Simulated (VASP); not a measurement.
# GePd (Pnma) in VASP: notebook

GePd is run at these levels: PBEsol; tasks: single point.

All numbers are computed with VASP 6.6.1; they aren't measurements. Logs are shortened: lines on timing, memory, paths and dates and some standing lists are left out, and cuts for length are marked.

### Step 1. The cell of the first run

Symmetry: Pnma, No. 62, orthorhombic system. The conventional cell has a = 5.821 Å, b = 3.563 Å, c = 6.285 Å, α = 90.00°, β = 90.00°, γ = 90.00°. Within 3.3 Å of Ge (site symmetry m) lie 6 Pd at 2.50 to 2.66 Å and 2 Ge at 2.98 Å. Within 3.3 Å of Pd (site symmetry m) lie 6 Ge at 2.50 to 2.66 Å and 4 Pd at 2.98 to 3.01 Å.

### Step 2. Single point, PBEsol (16.29 Å³/atom)

The input, INCAR:

```
PREC     = Accurate       # precision mode
ENCUT    = 520            # plane-wave cutoff, eV
EDIFF    = 1E-6           # SCF threshold, eV
ISMEAR   = 0              # smearing method
SIGMA    = 0.1            # smearing width, eV
LREAL    = False          # projectors in reciprocal space
LASPH    = True           # aspherical terms in the spheres
NELM     = 80             # most SCF steps
ALGO     = Normal         # electronic algorithm
ISIF     = 2              # what is computed and relaxed
LWAVE    = False          # write WAVECAR
LCHARG   = False          # write CHGCAR
GGA      = PS             # functional
NBANDS   = 58             # bands
```

The input, KPOINTS:

```
regular mesh
0
Gamma
  6 10 6
```

The input, POSCAR:

```
GePd
1.0
    5.8209027221      0.0000000000      0.0000000000
    0.0000000000      3.5630384257      0.0000000000
    0.0000000000      0.0000000000      6.2845904078
Ge Pd
4 4
Direct
    0.8132275009      0.7500000000      0.5786303269
    0.1867724991      0.2500000000      0.4213696731
    0.6867724991      0.2500000000      0.0786303269
    0.3132275009      0.7500000000      0.9213696731
    0.9964032468      0.7500000000      0.1904021907
    0.0035967532      0.2500000000      0.8095978093
    0.5035967532      0.2500000000      0.6904021907
    0.4964032468      0.7500000000      0.3095978093
```

Potentials or basis: VASP PAW PBE potentials, release 64 (Ge_d, Pd).

Run with:

```sh
cat potpaw_PBE.64/Ge_d/POTCAR potpaw_PBE.64/Pd/POTCAR > POTCAR
mpirun -np 1 vasp_std > vasp.out
```

OUTCAR:

```text
PREC = Accurate
   ENCUT = 520
   EDIFF = 1E-6
   ISMEAR = 0
   LREAL = False
   LASPH = True
   NELM = 80
   ISIF = 2
   GGA = PS

 ion  position               nearest neighbor table
   1  0.813  0.750  0.579-   8 2.50   6 2.55   6 2.55   7 2.63   7 2.63   5 2.66
   2  0.187  0.250  0.421-   7 2.50   5 2.55   5 2.55   8 2.63   8 2.63   6 2.66
   3  0.687  0.250  0.079-   6 2.50   8 2.55   8 2.55   5 2.63   5 2.63   7 2.66
   4  0.313  0.750  0.921-   5 2.50   7 2.55   7 2.55   6 2.63   6 2.63   8 2.66
   5  0.996  0.750  0.190-   4 2.50   2 2.55   2 2.55   3 2.63   3 2.63   1 2.66   6 2.98   6 2.98
                             8 3.01   8 3.01
   6  0.004  0.250  0.810-   3 2.50   1 2.55   1 2.55   4 2.63   4 2.63   2 2.66   5 2.98   5 2.98
                             7 3.01   7 3.01
   7  0.504  0.250  0.690-   2 2.50   4 2.55   4 2.55   1 2.63   1 2.63   3 2.66   8 2.98   8 2.98
                             6 3.01   6 3.01
   8  0.496  0.750  0.310-   1 2.50   3 2.55   3 2.55   2 2.63   2 2.63   4 2.66   7 2.98   7 2.98
                             5 3.01   5 3.01

  LATTYP: Found a simple orthorhombic cell.
 ALAT       =     3.5630384257
 B/A-ratio  =     1.6336906950
 C/A-ratio  =     1.7638289732

  Lattice vectors:

 A1 = (   0.0000000000,  -3.5630384257,   0.0000000000)
 A2 = (   5.8209027221,   0.0000000000,   0.0000000000)
 A3 = (   0.0000000000,   0.0000000000,   6.2845904078)

Analysis of symmetry for initial positions (statically):
=====================================================================
 Subroutine PRICEL returns:
 Original cell was already a primitive cell.

 Routine SETGRP: Setting up the symmetry group for a
 simple orthorhombic supercell.

 Subroutine GETGRP returns: Found  8 space group operations
 (whereof  2 operations were pure point group operations)
 out of a pool of  8 trial point group operations.

The static configuration has the point symmetry S_2 .
 The point group associated with its full space group is D_2h.

Analysis of symmetry for dynamics (positions and initial velocities):
=====================================================================
 Subroutine PRICEL returns:
 Original cell was already a primitive cell.

 Routine SETGRP: Setting up the symmetry group for a
 simple orthorhombic supercell.

 Subroutine GETGRP returns: Found  8 space group operations
 (whereof  2 operations were pure point group operations)
 out of a pool of  8 trial point group operations.

The dynamic configuration has the point symmetry S_2 .
 The point group associated with its full space group is D_2h.

 Subroutine INISYM returns: Found  8 space group operations
 (whereof  2 operations are pure point group operations),
 and found     1 'primitive' translations

----------------------------------------------------------------------------------------

                                     Primitive cell

  volume of cell :     130.3430

  direct lattice vectors                    reciprocal lattice vectors
     5.820902722  0.000000000  0.000000000     0.171794659  0.000000000  0.000000000
     0.000000000  3.563038426  0.000000000     0.000000000  0.280659336  0.000000000
     0.000000000  0.000000000  6.284590408     0.000000000  0.000000000  0.159119359

  length of vectors
     5.820902722  3.563038426  6.284590408     0.171794659  0.280659336  0.159119359

  position of ions in fractional coordinates (direct lattice)
     0.813227501  0.750000000  0.578630327
     0.186772499  0.250000000  0.421369673
     0.686772499  0.250000000  0.078630327
     0.313227501  0.750000000  0.921369673
     0.996403247  0.750000000  0.190402191
     0.003596753  0.250000000  0.809597809
     0.503596753  0.250000000  0.690402191
     0.496403247  0.750000000  0.309597809

  ion indices of the primitive-cell ions
   primitive index   ion index
                 1           1
                 2           2
                 3           3
                 4           4
                 5           5
                 6           6
                 7           7
                 8           8

----------------------------------------------------------------------------------------

 KPOINTS: regular mesh

Automatic generation of k-mesh.
 Grid dimensions read from file:
 generate k-points for:    6   10    6

 Generating k-lattice:

  Cartesian coordinates                     Fractional coordinates (reciprocal lattice)
     0.028632443  0.000000000  0.000000000     0.166666667  0.000000000  0.000000000
     0.000000000  0.028065934  0.000000000     0.000000000  0.100000000  0.000000000
     0.000000000  0.000000000  0.026519893     0.000000000  0.000000000  0.166666667

  Length of vectors
     0.028632443  0.028065934  0.026519893

  Shift w.r.t. Gamma in fractional coordinates (k-lattice)
     0.000000000  0.000000000  0.000000000

 Subroutine IBZKPT returns following result:
 ===========================================

 Found     96 irreducible k-points:

 Following reciprocal coordinates:
            Coordinates               Weight
  0.000000  0.000000  0.000000      1.000000
  0.166667  0.000000  0.000000      2.000000
  0.333333  0.000000  0.000000      2.000000
  0.500000  0.000000  0.000000      1.000000
  0.000000  0.100000  0.000000      2.000000
  0.166667  0.100000  0.000000      4.000000
[... 16 lines left out ...]
  0.333333  0.500000  0.000000      2.000000
  0.500000  0.500000  0.000000      1.000000
 [... further k-points ...]
   k-points           NKPTS =     96   k-points in BZ     NKDIM =     96   number of bands    NBANDS=     58
   number of dos      NEDOS =    301   number of ions     NIONS =      8
   total plane-waves  NPLWV =  64512
   dimension x,y,z NGX =    48 NGY =   28 NGZ =   48
   dimension x,y,z NGXF=    96 NGYF=   56 NGZF=   96
   ions per type =               4   4
   NGX,Y,Z   is equivalent  to a cutoff of  13.71, 13.06, 12.70 a.u.
   NGXF,Y,Z  is equivalent  to a cutoff of  27.42, 26.13, 25.39 a.u.
 SYSTEM =  unknown system
   PREC   = accura    normal or accurate (medium, high low for compatibility)
   ISTART =      0    job   : 0-new  1-cont  2-samecut
   ICHARG =      2    charge: 1-file 2-atom 10-const
   ISPIN  =      1    spin polarized calculation?
   LNONCOLLINEAR =      F non collinear calculations
   LSORBIT =      F    spin-orbit coupling
   LASPH  =      T    aspherical Exc in radial PAW
   ENCUT  =  520.0 eV  38.22 Ry    6.18 a.u.  10.82  6.62 11.69*2*pi/ulx,y,z
   NELM   =     80;   NELMIN=  2; NELMDL= -5     # of ELM steps
   EDIFF  = 0.1E-05   stopping-criterion for ELM
   LREAL  =      F    real-space projection
   EDIFFG = 0.1E-04   stopping-criterion for IOM
   NSW    =      0    number of steps for IOM
   IBRION =     -1    ionic relax: 0-MD 1-quasi-New 2-CG
   NFREE  =      0    steps in history (QN), initial steepest desc. (CG)
   ISIF   =      2    stress and relaxation
   ISYM   =      2    0-nonsym 1-usesym 2-fastsym
   POTIM  = 0.5000    time-step for ionic-motion
   TEBEG  =    0.0;   TEEND  =   0.0 temperature during run
   PSTRESS=    0.0 pullay stress
   NELECT =      96.0000    total number of electrons
   NUPDOWN=      -1.0000    fix difference up-down
   EMIN   =  10.00;   EMAX   =-10.00  energy-range for DOS
   EFERMI =   0.00;   METHOD = LEGACY
   ISMEAR =     0;   SIGMA  =   0.10  broadening in eV -4-tet -1-fermi 0-gaus
   EFERMI_NEDOS =   21; number of points for ismear=-14 and -15
   IALGO  =     38    algorithm
   IMIX   =      4    mixing-type and parameters
     AMIX     =   0.40;   BMIX     =  1.00
     AMIX_MAG =   1.60;   BMIX_MAG =  1.00
  volume/ion in A,a.u.               =      16.29       109.95
  Fermi-wavevector in a.u.,A,eV,Ry     =   1.478436  2.793840 29.739261  2.185774
  Thomas-Fermi vector in A             =   2.592718
   LORBIT       =      0    0 simple, 1 ext, 2 COOP (PROOUT), +10 PAW based schemes
   GGA     = PS    functional components
   LHFCALC =     F    Hartree Fock is set to
   AEXX    =    0.0000 exact exchange contribution
   IVDW    =     0    specifies the selected vdW correction
   LEPSILON=     F    determine dielectric tensor
   LRPA    =     F    only Hartree local field effects (RPA)
 non-spin polarized calculation
 Gauss-broadening in eV      SIGMA  =   0.10
  energy-cutoff  :      520.00
  volume of cell :      130.34
 maximum number of plane-waves:      3540
 NGX is ok and might be reduce to    48
   NGX = 21   NGY = 13   NGZ = 23

 number of electron      95.9999969 magnetization

 Free energy of the ion-electron system (eV)
  ---------------------------------------------------
  ext. energy  EPLUGINS =         0.00000000
  ---------------------------------------------------
  free energy    TOTEN  =       -47.62283988 eV

  energy without entropy =      -47.61257224  energy(sigma->0) =      -47.61770606

 E-fermi :   8.7135     XC(G=0): -12.3930

 val. band max:        8.7069836109   @ k =   0.3333   0.3000   0.3333
 cond. band min:       8.7164368915   @ k =   0.0000   0.0000   0.1667
 fundamental gap:      0.0094532806
 Fermi energy:         8.7135418473

 k-point     1 :       0.0000    0.0000    0.0000
  band No.  band energies     occupation
      1     -16.1216      2.00000
      2     -16.1172      2.00000
      3     -16.1083      2.00000
      4     -16.1054      2.00000
      5     -16.0843      2.00000
      6     -16.0786      2.00000
[... 50 lines left out ...]
     57      14.6337      0.00000
     58      14.8095      0.00000

 k-point     2 :       0.1667    0.0000    0.0000
  band No.  band energies     occupation
      1     -16.1212      2.00000
      2     -16.1174      2.00000
      3     -16.1078      2.00000
      4     -16.1052      2.00000
      5     -16.0841      2.00000
      6     -16.0789      2.00000
[... 50 lines left out ...]
     57      14.2984      0.00000
     58      15.1930      0.00000
[... 1279 lines left out ...]
     57      15.2934      0.00000
     58      15.2965      0.00000

 k-point    24 :       0.5000    0.5000    0.0000
  band No.  band energies     occupation
      1     -16.1075      2.00000
      2     -16.1075      2.00000
      3     -16.1075      2.00000
      4     -16.1075      2.00000
      5     -16.0814      2.00000
      6     -16.0814      2.00000
[... 50 lines left out ...]
     57      15.3214      0.00000
     58      15.3214      0.00000

 [... further k-points ...]

------------------------ aborting loop because EDIFF is reached ----------------------------------------

  FORCE on cell =-STRESS in cart. coord.  units (eV):
  Direction    XX          YY          ZZ          XY          YZ          ZX
  --------------------------------------------------------------------------------------
  -------------------------------------------------------------------------------------
  Total       -3.1966975     -3.1129409     -3.1736639      0.0000000      0.0000000      0.0000000
  in kB      -39.2938237    -38.2642870    -39.0106951      0.0000000      0.0000000      0.0000000
  external PRESSURE =     -38.8562686 kB  Pullay stress =       0.0000000 kB

 VOLUME and BASIS-vectors are now :
 -----------------------------------------------------------------------------
  energy-cutoff  :      520.00
  volume of cell :      130.34
      direct lattice vectors                 reciprocal lattice vectors
     5.820902722  0.000000000  0.000000000     0.171794659  0.000000000  0.000000000
     0.000000000  3.563038426  0.000000000     0.000000000  0.280659336  0.000000000
     0.000000000  0.000000000  6.284590408     0.000000000  0.000000000  0.159119359

 POSITION                                       TOTAL-FORCE (eV/Angst)
 -----------------------------------------------------------------------------------
      4.73372      2.67228      3.63645         0.007653      0.000000      0.004784
      1.08718      0.89076      2.64814        -0.007653     -0.000000     -0.004784
      3.99764      0.89076      0.49416        -0.007653      0.000000      0.004784
      1.82327      2.67228      5.79043         0.007653      0.000000     -0.004784
      5.79997      2.67228      1.19660         0.005175      0.000000     -0.002448
      0.02094      0.89076      5.08799        -0.005175     -0.000000      0.002448
      2.93139      0.89076      4.33889        -0.005175     -0.000000     -0.002448
      2.88952      2.67228      1.94570         0.005175     -0.000000      0.002448
 -----------------------------------------------------------------------------------
    total drift:                                0.000000      0.000000      0.000000

  FREE ENERGIE OF THE ION-ELECTRON SYSTEM (eV)
  ---------------------------------------------------
  free  energy   TOTEN  =       -47.6228398757 eV

  energy  without entropy=      -47.6125722450  energy(sigma->0) =      -47.61770606
```

Run time: 4.9 min. Hardware: 1 thread of Intel Xeon 6975P-C (Granite Rapids), shared host; peak memory 0.62 GiB.

What came out:

```
Free energy            : -47.6228 eV
Pressure               : -3.9 GPa
Largest force          : 0.009 eV/Å
Band gap on the k mesh : zero (bands 48 and 49 overlap by 1.77 eV)
```

Forces in eV/Å, atoms in the order of the input:
```
Ge   0.008  0.000  0.005
Ge  -0.008  0.000 -0.005
Ge  -0.008  0.000  0.005
Ge   0.008  0.000 -0.005
Pd   0.005  0.000 -0.002
Pd  -0.005  0.000  0.002
Pd  -0.005  0.000 -0.002
Pd   0.005  0.000  0.002
```

Caveat: the cell stands under tension; the PAW data sets were made with another functional, which shifts forces and pressure a little.

### Step 3. Single point, PBEsol (14.39 Å³/atom)

This run uses another cell than the first one, of 14.39 Å³/atom.

The input, INCAR:

```
PREC = Accurate
ENCUT = 520
EDIFF = 1E-7
ISMEAR = 0
SIGMA = 0.1
LREAL = F
LASPH = T
NELM = 100
ALGO = Normal
ISIF = 2
LWAVE = F
LCHARG = F
GGA = PS
NBANDS = 58
```

The input, KPOINTS:

```
Automatic mesh
0
Gamma
  6 10 6
```

The input, POSCAR:

```
GePd
1.0
    5.6242122843      0.0000000000      0.0000000000
    0.0000000000      3.3724967585      0.0000000000
    0.0000000000      0.0000000000      6.0712588256
Ge Pd
4 4
Direct
    0.8207515873      0.7500000000      0.5748354355
    0.1792484127      0.2500000000      0.4251645645
    0.6792484127      0.2500000000      0.0748354355
    0.3207515873      0.7500000000      0.9251645645
    0.9907415733      0.7500000000      0.1861366212
    0.0092584267      0.2500000000      0.8138633788
    0.5092584267      0.2500000000      0.6861366212
    0.4907415733      0.7500000000      0.3138633788
```

Potentials or basis: VASP PAW PBE potentials, release 64 (Ge_d, Pd).

Run with:

```sh
cat potpaw_PBE.64/Ge_d/POTCAR potpaw_PBE.64/Pd/POTCAR > POTCAR
mpirun -np 1 vasp_std > vasp.out
```

Wall time 6.1 min (1 thread of AMD EPYC 9R45 (Zen 5), shared host); peak memory 0.53 GiB.

Results (log left out):

```yaml
Free_energy: -47.0901 eV
Pressure: 17.6 GPa
Largest_force: 0.007 eV/Å
Band_gap_on_the_k_mesh: zero (bands 48 and 49 overlap by 2.00 eV)
```

Forces in eV/Å, atoms in the order of the input:
```
Ge   0.004  0.000  0.000
Ge  -0.004  0.000  0.000
Ge  -0.004  0.000  0.000
Ge   0.004  0.000  0.000
Pd   0.000  0.000 -0.007
Pd   0.000  0.000  0.007
Pd   0.000  0.000 -0.007
Pd   0.000  0.000  0.007
```

Levels at points of the mesh, in eV from the Fermi level:
| k point | band 44 | band 45 | band 46 | band 47 | band 48 | band 49 | band 50 | band 51 | band 52 | band 53 |
| --- | --- | --- | --- | --- | --- | --- | --- | --- | --- | --- |
| (0.00, 0.00, 0.00) | -3.06 | -2.62 | -1.88 | -1.45 | -0.38 | 0.57 | 0.67 | 3.95 | 4.05 | 4.36 |
| (0.50, 0.00, 0.00) | -2.96 | -2.96 | -2.96 | 0.38 | 0.38 | 2.02 | 2.02 | 2.75 | 2.75 | 4.27 |
| (0.00, 0.50, 0.00) | -2.46 | -2.45 | -2.45 | -1.40 | -1.40 | -0.89 | -0.89 | 1.93 | 1.93 | 2.84 |
| (0.50, 0.50, 0.00) | -2.75 | -2.17 | -2.17 | -2.17 | -2.17 | 0.64 | 0.64 | 0.64 | 0.64 | 4.56 |
| (0.00, 0.00, 0.50) | -3.10 | -2.31 | -2.31 | -0.57 | -0.57 | 1.75 | 1.75 | 2.50 | 2.50 | 4.34 |
| (0.50, 0.00, 0.50) | -3.20 | -1.88 | -1.88 | 0.32 | 0.32 | 2.53 | 2.53 | 3.06 | 3.06 | 3.14 |
| (0.00, 0.50, 0.50) | -2.81 | -2.41 | -2.41 | -2.27 | -2.27 | 0.26 | 0.26 | 1.03 | 1.03 | 2.95 |
| (0.50, 0.50, 0.50) | -3.21 | -2.47 | -2.47 | -2.47 | -2.47 | 2.56 | 2.56 | 2.56 | 2.56 | 3.35 |

Caveat: the cell stands under pressure; the PAW data sets were made with another functional, which shifts forces and pressure a little.
